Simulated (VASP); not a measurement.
# GdSF (P4/nmm) in VASP: single point with LDA+U

Aim: the single point of GdSF with LDA+U.

All numbers are computed with VASP 6.6.1; they aren't measurements. Logs are shortened: lines on timing, memory, paths and dates and some standing lists are left out, and cuts for length are marked.

### Step 1. The cell of the first run

It takes space group P4/nmm (No. 129, tetragonal). Conventional cell: a = 3.830 Å, b = 3.830 Å, c = 6.853 Å, α = 90.00°, β = 90.00°, γ = 90.00°. Gd (site symmetry 4mm) has 4 F at 2.48 Å and 5 S at 2.84 to 2.85 Å within 3.3 Å. Within 4.1 Å of S (site symmetry 4mm) lie 6 Gd at 2.84 to 4.01 Å and 4 F at 3.10 Å and 8 S at 3.36 to 3.83 Å. Within 3.3 Å of F (site symmetry -4m2) lie 4 Gd at 2.48 Å and 4 F at 2.71 Å and 4 S at 3.10 Å.

### Step 2. Single point, LDA+U, collinear spin, antiferromagnetic start

Input file INCAR:

```
PREC = Accurate
ENCUT = 520
EDIFF = 1E-6
ISMEAR = 0
SIGMA = 0.05
LREAL = F
LASPH = T
NELM = 150
ALGO = Normal
ISIF = 2
LWAVE = F
LCHARG = F
ISPIN = 2
MAGMOM = 7 -7 0 0 0 0
LORBIT = 11
LMAXMIX = 6
LDAU = T
LDAUTYPE = 2
LDAUL = 3 -1 -1
LDAUU = 2 0 0
LDAUJ = 0 0 0
LDAUPRINT = 1
GGA = CA
NBANDS = 44
```

Input file KPOINTS:

```
Automatic mesh
0
Gamma
  5 5 3
```

Input file POSCAR:

```
GdSF
1.0
    3.8297005400      0.0000000000      0.0000000000
    0.0000000000      3.8297005400      0.0000000000
    0.0000000000      0.0000000000      6.8529009700
Gd S F
2 2 2
Direct
    0.5000000000      0.0000000000      0.2295000000
    0.0000000000      0.5000000000      0.7705000000
    0.5000000000      0.0000000000      0.6450000000
    0.0000000000      0.5000000000      0.3550000000
    0.0000000000      0.0000000000      0.0000000000
    0.5000000000      0.5000000000      0.0000000000
```

Potentials or basis: VASP PAW PBE potentials, release 64 (Gd, S, F).

On the command line:

```
$ cat potpaw_PBE.64/Gd/POTCAR potpaw_PBE.64/S/POTCAR potpaw_PBE.64/F/POTCAR > POTCAR
$ mpirun -np 1 vasp_std > vasp.out
```

OUTCAR:

```text
PREC = Accurate
   ENCUT = 520
   EDIFF = 1E-6
   ISMEAR = 0
   LREAL = F
   LASPH = T
   NELM = 150
   ISIF = 2
   ISPIN = 2
   LORBIT = 11
   GGA = CA

 ion  position               nearest neighbor table
   1  0.500  0.000  0.230-   5 2.48   6 2.48   6 2.48   5 2.48   4 2.84   4 2.84   4 2.84   4 2.84
                             3 2.85
   2  0.000  0.500  0.770-   5 2.48   6 2.48   5 2.48   6 2.48   3 2.84   3 2.84   3 2.84   3 2.84
                             4 2.85
   3  0.500  0.000  0.645-   2 2.84   2 2.84   2 2.84   2 2.84   1 2.85
   4  0.000  0.500  0.355-   1 2.84   1 2.84   1 2.84   1 2.84   2 2.85
   5  0.000  0.000  0.000-   1 2.48   2 2.48   2 2.48   1 2.48
   6  0.500  0.500  0.000-   1 2.48   2 2.48   1 2.48   2 2.48

  LATTYP: Found a simple tetragonal cell.
 ALAT       =     3.8297005400
 C/A-ratio  =     1.7894090931

  Lattice vectors:

 A1 = (   3.8297005400,   0.0000000000,   0.0000000000)
 A2 = (   0.0000000000,   3.8297005400,   0.0000000000)
 A3 = (   0.0000000000,   0.0000000000,   6.8529009700)

Analysis of symmetry for initial positions (statically):
=====================================================================
 Subroutine PRICEL returns:
 Original cell was already a primitive cell.

 Routine SETGRP: Setting up the symmetry group for a
 simple tetragonal supercell.

 Subroutine GETGRP returns: Found 16 space group operations
 (whereof  8 operations were pure point group operations)
 out of a pool of 16 trial point group operations.

The static configuration has the point symmetry D_2d.
 The point group associated with its full space group is D_4h.

Analysis of symmetry for dynamics (positions and initial velocities):
=====================================================================
 Subroutine PRICEL returns:
 Original cell was already a primitive cell.

 Routine SETGRP: Setting up the symmetry group for a
 simple tetragonal supercell.

 Subroutine GETGRP returns: Found 16 space group operations
 (whereof  8 operations were pure point group operations)
 out of a pool of 16 trial point group operations.

The dynamic configuration has the point symmetry D_2d.
 The point group associated with its full space group is D_4h.

Analysis of structural, dynamic, and magnetic symmetry:
=====================================================================
 Subroutine PRICEL returns:
 Original cell was already a primitive cell.

 Routine SETGRP: Setting up the symmetry group for a
 simple tetragonal supercell.

 Subroutine GETGRP returns: Found 16 space group operations
 (whereof  8 operations were pure point group operations)
 out of a pool of 16 trial point group operations.

The overall configuration has the point symmetry D_2d.
 The point group associated with its full space group is D_4h.

 Subroutine INISYM returns: Found 16 space group operations
 (whereof  8 operations are pure point group operations),
 and found     1 'primitive' translations

----------------------------------------------------------------------------------------

                                     Primitive cell

  volume of cell :     100.5088

  direct lattice vectors                    reciprocal lattice vectors
     3.829700540  0.000000000  0.000000000     0.261117022  0.000000000  0.000000000
     0.000000000  3.829700540  0.000000000     0.000000000  0.261117022  0.000000000
     0.000000000  0.000000000  6.852900970     0.000000000  0.000000000  0.145923603

  length of vectors
     3.829700540  3.829700540  6.852900970     0.261117022  0.261117022  0.145923603

  position of ions in fractional coordinates (direct lattice)
     0.500000000  0.000000000  0.229500000
[... 155 lines left out ...]
  o =  0.9913  v =  0.0000  0.0000 -0.0000  1.0000  0.0000 -0.0000  0.0000  0.0000  0.0000  0.0000  0.0000  0.0000  0.0000  0.0000      0.0000  0.0000  0.0000  0.0000  0.0000  0.0000  0.0000  0.0000  0.0000  0.0000  0.0000  0.0000  0.0000  0.0000
  o =  0.9924  v = -0.0000 -0.0000  0.0000 -0.0000 -0.0000 -1.0000 -0.0000  0.0000  0.0000  0.0000  0.0000  0.0000  0.0000  0.0000      0.0000  0.0000  0.0000  0.0000  0.0000  0.0000  0.0000  0.0000  0.0000  0.0000  0.0000  0.0000  0.0000  0.0000

atom =   2  type =  1  l = 3

 onsite density matrix

spin component  1

  0.0126  0.0000 -0.0055 -0.0000  0.0000 -0.0000 -0.0000
  0.0000  0.0108  0.0000  0.0000  0.0000 -0.0000 -0.0000
 -0.0055  0.0000  0.0084  0.0000  0.0000 -0.0000  0.0000
 -0.0000  0.0000  0.0000  0.0177  0.0000  0.0000 -0.0000
  0.0000  0.0000  0.0000  0.0000  0.0084  0.0000  0.0055
 -0.0000 -0.0000 -0.0000  0.0000  0.0000  0.0104  0.0000
 -0.0000 -0.0000  0.0000 -0.0000  0.0055  0.0000  0.0126

spin component  2

  0.9901 -0.0000 -0.0008  0.0000 -0.0000 -0.0000 -0.0000
 -0.0000  0.9907 -0.0000 -0.0000 -0.0000  0.0000 -0.0000
 -0.0008 -0.0000  0.9905 -0.0000 -0.0000  0.0000 -0.0000
  0.0000 -0.0000 -0.0000  0.9913 -0.0000 -0.0000 -0.0000
 -0.0000 -0.0000 -0.0000 -0.0000  0.9905 -0.0000  0.0008
 -0.0000  0.0000  0.0000 -0.0000 -0.0000  0.9924 -0.0000
 -0.0000 -0.0000 -0.0000 -0.0000  0.0008 -0.0000  0.9901

 occupancies and eigenvectors

  o =  0.0047  v = -0.5682  0.0000 -0.8229 -0.0000  0.0000 -0.0000 -0.0000  0.0000  0.0000  0.0000  0.0000  0.0000  0.0000  0.0000      0.0000  0.0000  0.0000  0.0000  0.0000  0.0000  0.0000  0.0000  0.0000  0.0000  0.0000  0.0000  0.0000  0.0000
  o =  0.0047  v =  0.0000 -0.0000 -0.0000  0.0000 -0.8229  0.0000  0.5682  0.0000  0.0000  0.0000  0.0000  0.0000  0.0000  0.0000      0.0000  0.0000  0.0000  0.0000  0.0000  0.0000  0.0000  0.0000  0.0000  0.0000  0.0000  0.0000  0.0000  0.0000
  o =  0.0104  v =  0.0000 -0.0000 -0.0000 -0.0000 -0.0000  1.0000 -0.0000  0.0000  0.0000  0.0000  0.0000  0.0000  0.0000  0.0000      0.0000  0.0000  0.0000  0.0000  0.0000  0.0000  0.0000  0.0000  0.0000  0.0000  0.0000  0.0000  0.0000  0.0000
  o =  0.0108  v =  0.0000  1.0000  0.0000  0.0000 -0.0000  0.0000 -0.0000  0.0000  0.0000  0.0000  0.0000  0.0000  0.0000  0.0000      0.0000  0.0000  0.0000  0.0000  0.0000  0.0000  0.0000  0.0000  0.0000  0.0000  0.0000  0.0000  0.0000  0.0000
  o =  0.0164  v = -0.8229  0.0000  0.5682  0.0000 -0.0000  0.0000  0.0000  0.0000  0.0000  0.0000  0.0000  0.0000  0.0000  0.0000      0.0000  0.0000  0.0000  0.0000  0.0000  0.0000  0.0000  0.0000  0.0000  0.0000  0.0000  0.0000  0.0000  0.0000
  o =  0.0164  v =  0.0000  0.0000  0.0000 -0.0000  0.5682 -0.0000  0.8229  0.0000  0.0000  0.0000  0.0000  0.0000  0.0000  0.0000      0.0000  0.0000  0.0000  0.0000  0.0000  0.0000  0.0000  0.0000  0.0000  0.0000  0.0000  0.0000  0.0000  0.0000
  o =  0.0177  v =  0.0000 -0.0000 -0.0000  1.0000  0.0000  0.0000  0.0000  0.0000  0.0000  0.0000  0.0000  0.0000  0.0000  0.0000      0.0000  0.0000  0.0000  0.0000  0.0000  0.0000  0.0000  0.0000  0.0000  0.0000  0.0000  0.0000  0.0000  0.0000
  o =  0.9895  v =  0.0000  0.0000  0.0000  0.0000  0.0000  0.0000  0.0000 -0.0001 -0.0000 -0.0001  0.0000 -0.6049 -0.0000  0.7963      0.0000  0.0000  0.0000  0.0000  0.0000  0.0000  0.0000  0.0000  0.0000  0.0000  0.0000  0.0000  0.0000  0.0000
  o =  0.9895  v =  0.0000  0.0000  0.0000  0.0000  0.0000  0.0000  0.0000  0.7963  0.0000  0.6049  0.0000 -0.0001 -0.0000  0.0001      0.0000  0.0000  0.0000  0.0000  0.0000  0.0000  0.0000  0.0000  0.0000  0.0000  0.0000  0.0000  0.0000  0.0000
  o =  0.9907  v =  0.0000  0.0000  0.0000  0.0000  0.0000  0.0000  0.0000 -0.0000  1.0000  0.0000  0.0000 -0.0000 -0.0000 -0.0000      0.0000  0.0000  0.0000  0.0000  0.0000  0.0000  0.0000  0.0000  0.0000  0.0000  0.0000  0.0000  0.0000  0.0000
  o =  0.9911  v =  0.0000  0.0000  0.0000  0.0000  0.0000  0.0000  0.0000  0.0000  0.0000 -0.0001 -0.0000  0.7963  0.0000  0.6049      0.0000  0.0000  0.0000  0.0000  0.0000  0.0000  0.0000  0.0000  0.0000  0.0000  0.0000  0.0000  0.0000  0.0000
  o =  0.9911  v =  0.0000  0.0000  0.0000  0.0000  0.0000  0.0000  0.0000  0.6049  0.0000 -0.7963 -0.0000 -0.0001  0.0000 -0.0000      0.0000  0.0000  0.0000  0.0000  0.0000  0.0000  0.0000  0.0000  0.0000  0.0000  0.0000  0.0000  0.0000  0.0000
  o =  0.9913  v =  0.0000  0.0000  0.0000  0.0000  0.0000  0.0000  0.0000 -0.0000  0.0000  0.0000 -1.0000 -0.0000  0.0000 -0.0000      0.0000  0.0000  0.0000  0.0000  0.0000  0.0000  0.0000  0.0000  0.0000  0.0000  0.0000  0.0000  0.0000  0.0000
  o =  0.9924  v =  0.0000  0.0000  0.0000  0.0000  0.0000  0.0000  0.0000  0.0000 -0.0000 -0.0000 -0.0000  0.0000 -1.0000 -0.0000      0.0000  0.0000  0.0000  0.0000  0.0000  0.0000  0.0000  0.0000  0.0000  0.0000  0.0000  0.0000  0.0000  0.0000

 number of electron      62.0000017 magnetization       0.0000000

 Free energy of the ion-electron system (eV)
  ---------------------------------------------------
  ext. energy  EPLUGINS =         0.00000000
  ---------------------------------------------------
  free energy    TOTEN  =       -55.77378392 eV

  energy without entropy =      -55.77378392  energy(sigma->0) =      -55.77378392

 E-fermi :   3.9344     XC(G=0): -11.2978

 val. band max:        3.6928429876   @ k =   0.0000   0.0000   0.0000
 cond. band min:       4.8509718889   @ k =   0.0000   0.0000   0.0000
 fundamental gap:      1.1581289014
 Fermi energy:         3.9344167247

 spin component 1

 k-point     1 :       0.0000    0.0000    0.0000
  band No.  band energies     occupation
      1     -40.3250      1.00000
      2     -37.4727      1.00000
      3     -20.3494      1.00000
      4     -19.3367      1.00000
      5     -17.7817      1.00000
      6     -17.7817      1.00000
[... 541 lines left out ...]
     42       9.1134      0.00000
     43       9.6690      0.00000
 Fermi energy:         3.9344167247

 spin component 2

 k-point     1 :       0.0000    0.0000    0.0000
  band No.  band energies     occupation
      1     -40.3250      1.00000
      2     -37.4727      1.00000
      3     -20.3494      1.00000
      4     -19.3367      1.00000
      5     -17.7817      1.00000
      6     -17.7817      1.00000
[... 541 lines left out ...]
     42       9.1137      0.00000
     43       9.6720      0.00000
 [bands above 43 left out]

------------------------ aborting loop because EDIFF is reached ----------------------------------------

  FORCE on cell =-STRESS in cart. coord.  units (eV):
  Direction    XX          YY          ZZ          XY          YZ          ZX
  --------------------------------------------------------------------------------------
  -------------------------------------------------------------------------------------
  Total       -3.7895406     -3.7895406     -3.6847591      0.0000000      0.0000000      0.0000000
  in kB      -60.4078063    -60.4078063    -58.7375190      0.0000000      0.0000000      0.0000000
  external PRESSURE =     -59.8510438 kB  Pullay stress =       0.0000000 kB

 VOLUME and BASIS-vectors are now :
 -----------------------------------------------------------------------------
  energy-cutoff  :      520.00
  volume of cell :      100.51
      direct lattice vectors                 reciprocal lattice vectors
     3.829700540  0.000000000  0.000000000     0.261117022  0.000000000  0.000000000
     0.000000000  3.829700540  0.000000000     0.000000000  0.261117022  0.000000000
     0.000000000  0.000000000  6.852900970     0.000000000  0.000000000  0.145923603

 POSITION                                       TOTAL-FORCE (eV/Angst)
 -----------------------------------------------------------------------------------
      1.91485      0.00000      1.57274        -0.000000     -0.000000     -0.206555
      0.00000      1.91485      5.28016        -0.000000      0.000000      0.206555
      1.91485      0.00000      4.42012         0.000000     -0.000000      0.024038
      0.00000      1.91485      2.43278        -0.000000     -0.000000     -0.024038
      0.00000      0.00000      0.00000        -0.000000     -0.000000     -0.000000
      1.91485      1.91485      0.00000        -0.000000      0.000000     -0.000000
 -----------------------------------------------------------------------------------
    total drift:                                0.000000      0.000000      0.000000

  FREE ENERGIE OF THE ION-ELECTRON SYSTEM (eV)
  ---------------------------------------------------
  free  energy   TOTEN  =       -55.7737839182 eV

  energy  without entropy=      -55.7737839182  energy(sigma->0) =      -55.77378392

 total charge

# of ion       s       p       d       f       tot
--------------------------------------------------
    1        2.015   5.604   0.433   7.009  15.061
    2        2.015   5.604   0.433   7.009  15.061
    3        1.312   2.437   0.000   0.000   3.749
    4        1.312   2.437   0.000   0.000   3.749
    5        1.728   4.342   0.000   0.000   6.069
    6        1.728   4.342   0.000   0.000   6.069
--------------------------------------------------
tot         10.110  24.765   0.866  14.018  49.759

 magnetization (x)

# of ion       s       p       d       f       tot
--------------------------------------------------
    1       -0.004  -0.065   0.046   6.850   6.826
    2        0.004   0.065  -0.046  -6.850  -6.826
    3        0.001   0.008   0.000   0.000   0.009
    4       -0.001  -0.008   0.000   0.000  -0.009
    5        0.000   0.000   0.000   0.000   0.000
    6        0.000   0.000   0.000   0.000   0.000
--------------------------------------------------
tot          0.000   0.000   0.000   0.000   0.000
```

Wall time 3.2 min (1 thread of Oxide Virtual Turin-like, shared host); peak memory 0.2 GiB.

Results:

- Free energy: -55.7738 eV
- Pressure: -6.0 GPa
- Largest force: 0.207 eV/Å
- Band gap on the k mesh: 1.16 eV
- Net moment: 0.00 μB per cell
- Site moments: Gd +6.83, -6.83; S +0.01, -0.01; F +0.00 μB
- Valence electrons inside the program's atomic spheres: Gd 15.06; S 3.75; F 6.07

Forces in eV/Å, atoms in the order of the input:
```
Gd   0.000  0.000 -0.207
Gd   0.000  0.000  0.207
S    0.000  0.000  0.024
S    0.000  0.000 -0.024
F    0.000  0.000  0.000
F    0.000  0.000  0.000
```

Levels at points of the mesh, in eV from the valence-band top:
Spin up:
```csv
k point,band 28,band 29,band 30,band 31,band 32,band 33,band 34,band 35
"(0.00, 0.00, 0.00)",-1.59,-0.22,0.00,0.00,1.16,1.98,2.02,2.06
```
Spin down:
| k point | band 28 | band 29 | band 30 | band 31 | band 32 | band 33 | band 34 | band 35 |
| --- | --- | --- | --- | --- | --- | --- | --- | --- |
| (0.00, 0.00, 0.00) | -1.59 | -0.22 | 0.00 | 0.00 | 1.16 | 1.98 | 2.02 | 2.06 |

Eigenvalues of the final occupation matrices:
| site | spin | trace | eigenvalues |
| --- | --- | --- | --- |
| site 1 f | 1 | 6.94 | 0.99 0.99 0.99 0.99 0.99 0.99 0.99 |
| site 1 f | 2 | 0.08 | 0.00 0.00 0.01 0.01 0.02 0.02 0.02 |
| site 2 f | 1 | 0.08 | 0.00 0.00 0.01 0.01 0.02 0.02 0.02 |
| site 2 f | 2 | 6.94 | 0.99 0.99 0.99 0.99 0.99 0.99 0.99 |

Caveat: the cell stands under tension; the PAW data sets were made with another functional, which shifts forces and pressure a little; spin-orbit coupling is left out, which moves the levels of the heavy elements. A k mesh can miss the band edges.
